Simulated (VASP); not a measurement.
# Lattice of SrTiO3 (Tausonite), functional by functional, part 3 of 3

Aim: relax SrTiO3 (Tausonite) at several levels of theory and compare the cells. The starting structure is a measured crystal structure from the Crystallography Open Database. The first relaxation on each setting starts from this cell expanded by 3 % in volume.

VASP 6.6.1.

Results so far: PBEsol 11.83 Å³ an atom; LDA 11.51 Å³ an atom; PBE 12.24 Å³ an atom; PBEsol + D3(BJ) 11.60 Å³ an atom; r2SCAN 11.99 Å³ an atom; PBEsol+U (Ti d 4 eV) 12.08 Å³ an atom.

## Step 8: Relaxation with LDA+U (Ti d 4 eV)

Level of this step: LDA, DFT+U (Ti d 4 eV), spin-polarised from an antiferromagnetic start; plane waves and PAW (Sr_sv, Ti_sv, O) (VASP).

This run starts from the cell of an earlier relaxation, which isn't shown; the restart sets up the plane waves anew.

Input file INCAR:

```
SYSTEM = SrTiO3
PREC = Accurate
ENCUT = 520
EDIFF = 1E-06
NELM = 100
ISMEAR = 0
SIGMA = 0.03
LREAL = .FALSE.
ALGO = Normal
GGA = CA
NBANDS = 55
ISPIN = 2
MAGMOM = 0 0 1 -1 0 0 0 0 0 0
LDAU = .TRUE.
LDAUTYPE = 2
LDAUL = -1 2 -1
LDAUU = 0 4 0
LDAUJ = 0 0 0
LDAUPRINT = 1
LASPH = .TRUE.
LMAXMIX = 4
LORBIT = 11
LWAVE = .FALSE.
LCHARG = .FALSE.
KPAR = 16
IBRION = 2
NSW = 50
ISIF = 3
EDIFFG = -0.006
```

Input file POSCAR:

```
SrTiO3
1.0
    3.8890368766      0.0000000000      0.0000000000
    0.0000000000      3.8890368766      0.0000000000
    0.0000000000      0.0000000000      7.7780107291
Sr Ti O
2 2 6
Direct
    0.5000000000      0.5000000000      0.2500000000
    0.5000000000      0.5000000000      0.7500000000
    0.0000000000      0.0000000000      0.0000000000
    0.0000000000      0.0000000000      0.5000000000
    0.0000000000      0.0000000000      0.2500000000
    0.0000000000      0.0000000000      0.7500000000
    0.0000000000      0.5000000000      0.0000000000
    0.0000000000      0.5000000000      0.5000000000
    0.5000000000      0.0000000000      0.0000000000
    0.5000000000      0.0000000000      0.5000000000
```

Input file KPOINTS:

```
Automatic mesh
0
Gamma
6 6 4
0 0 0
```

PAW data sets: Sr_sv, Ti_sv and O (LDA family, release 64).

The run is started by

```
> mpirun -np 16 vasp_std
```

Output:

```text
[... set-up lines as in an earlier step ...]
 entering main loop
       N       E                     dE             d eps       ncg     rms          rms(c)
DAV:   1     0.959071615874E+03    0.95907E+03   -0.39515E+04  6600   0.159E+03
DAV:   2     0.262618938959E+02   -0.93281E+03   -0.87250E+03  7185   0.470E+02
DAV:   3    -0.969525027546E+02   -0.12321E+03   -0.12136E+03  8334   0.169E+02
DAV:   4    -0.103985885516E+03   -0.70334E+01   -0.70095E+01 10336   0.375E+01
[...]
DAV:  14    -0.827282223304E+02   -0.28124E-04   -0.60514E-05  8964   0.383E-02    0.267E-02
DAV:  15    -0.827282233290E+02   -0.99856E-06   -0.15069E-05  9329   0.199E-02    0.803E-03
DAV:  16    -0.827282233029E+02    0.26072E-07   -0.94179E-07  4858   0.676E-03
   1 F= -.82728223E+02 E0= -.82728223E+02  d E =-.827282E+02  mag=    -0.0000
[...]
reached required accuracy - stopping structural energy minimisation
```

Run time: 19 s. Hardware: 16 MPI ranks of Intel Xeon 6975P-C (Granite Rapids), shared host; peak memory 7 GiB; 5 min of CPU time.

Parts of OUTCAR (step 8):

```text
  Total       -0.0577015     -0.0577015     -0.0595818      0.0000000     -0.0000000      0.0000000
  in kB       -0.7858600     -0.7858600     -0.8114681      0.0000000     -0.0000000      0.0000000
  external PRESSURE =      -0.7943960 kB  Pullay stress =       0.0000000 kB

 POSITION                                       TOTAL-FORCE (eV/Angst)
 -----------------------------------------------------------------------------------
      1.94452      1.94452      1.94450         0.000000     -0.000000      0.000000
      1.94452      1.94452      5.83351         0.000000     -0.000000      0.000000
      0.00000      0.00000      0.00000        -0.000000      0.000000      0.000000
      0.00000      0.00000      3.88901        -0.000000      0.000000      0.000000
      0.00000      0.00000      1.94450         0.000000     -0.000000     -0.000000
      0.00000      0.00000      5.83351         0.000000     -0.000000      0.000000
      0.00000      1.94452      0.00000         0.000000     -0.000000     -0.000000
      0.00000      1.94452      3.88901         0.000000     -0.000000      0.000000
      1.94452      0.00000      0.00000         0.000000     -0.000000     -0.000000
      1.94452      0.00000      3.88901         0.000000     -0.000000      0.000000
 -----------------------------------------------------------------------------------
    total drift:                                0.000000     -0.000000      0.000000

  FREE ENERGIE OF THE ION-ELECTRON SYSTEM (eV)
  ---------------------------------------------------
  free  energy   TOTEN  =       -82.7282233029 eV

  energy  without entropy=      -82.7282233029  energy(sigma->0) =      -82.72822330

 magnetization (x)
# of ion       s       p       d       tot
------------------------------------------
    1        0.000   0.000   0.000   0.000
    2        0.000   0.000   0.000   0.000
    3        0.000  -0.000   0.000   0.000
    4       -0.000   0.000  -0.000  -0.000
    5        0.000   0.000   0.000   0.000
    6        0.000   0.000   0.000   0.000
    7        0.000  -0.000   0.000  -0.000
    8       -0.000   0.000   0.000   0.000
    9        0.000  -0.000   0.000  -0.000
   10       -0.000   0.000   0.000   0.000
--------------------------------------------------
tot          0.000   0.000   0.000   0.000

[... 2 parts as in an earlier step ...]

[... 2 further parts left out ...]
[key lines of the parts left out:]
E-fermi :   4.4361
```

With LDA+U (Ti d 4 eV) the relaxed cell holds 11.764 Å³ an atom, -1.24 % against the measured cell, with a = 3.889 Å. That is -0.55 % from PBEsol. Pressures at 0.985 and 1.015 times this volume, from two more relaxations that aren't shown, give a bulk modulus of 194.7 GPa.

## Step 9: Comparison

```
               level  volume (Å³/atom)  against the measured cell (%)   a (Å)  bulk modulus (GPa)  pressure left (GPa)  core minutes
              PBEsol            11.829                           -0.7  3.8962               184.2                -0.05          37.6
                 LDA            11.513                          -3.35  3.8612               200.8                 0.01          25.4
                 PBE            12.243                           2.78  3.9412               169.7                  0.0          13.6
     PBEsol + D3(BJ)              11.6                          -2.62  3.8709               193.9                -0.03          32.0
              r2SCAN            11.986                           0.62  3.9134               188.3                -0.03          52.0
PBEsol+U (Ti d 4 eV)            12.083                           1.43  3.9239               179.9                -0.03          20.0
   LDA+U (Ti d 4 eV)            11.764                          -1.24   3.889               194.7                -0.08          17.7
```

Core minutes are wall time times ranks, summed over the relaxations behind a row (those for a bulk modulus apart), on shared hosts.

## Step 10: Outcome

| Quantity | Value |
| --- | --- |
| volume, PBEsol | 11.83 Å³/atom |
| volume, LDA | 11.51 Å³/atom |
| volume, PBE | 12.24 Å³/atom |
| volume, PBEsol + D3(BJ) | 11.60 Å³/atom |
| volume, r2SCAN | 11.99 Å³/atom |
| volume, PBEsol+U (Ti d 4 eV) | 12.08 Å³/atom |
| volume, LDA+U (Ti d 4 eV) | 11.76 Å³/atom |

Across 7 levels the volume of SrTiO3 (Tausonite) spans 6.3 %, from 11.51 Å³ an atom (LDA) to 12.24 Å³ (PBE). Against the measured volume of the starting structure, r2SCAN comes nearest (+0.6 %) and LDA lies farthest (-3.4 %). The measured cell holds zero-point expansion and, unless it was taken cold, thermal expansion, which the runs lack, so small differences decide nothing. Adding D3(BJ) to PBEsol changes the volume by -1.9 %. The bulk modulus goes from 169.7 GPa (PBE) to 200.8 GPa (LDA). All runs keep the symmetry of the start, so they can't find a distortion of lower symmetry. Further runs on this material are not shown.

[Lines on the potential files, build, host, timing and source positions are cut from VASP's logs without a mark.]

[Logs are printed without paths, hosts, clocks, repeated set-up lines and the standing remarks that a program may print on its own settings, such as how far it seeks lower states.]

[Hosts, paths, dates, database ids (printed as entryN), source tags and the programs' standing remarks are cut or masked in the printed files.]
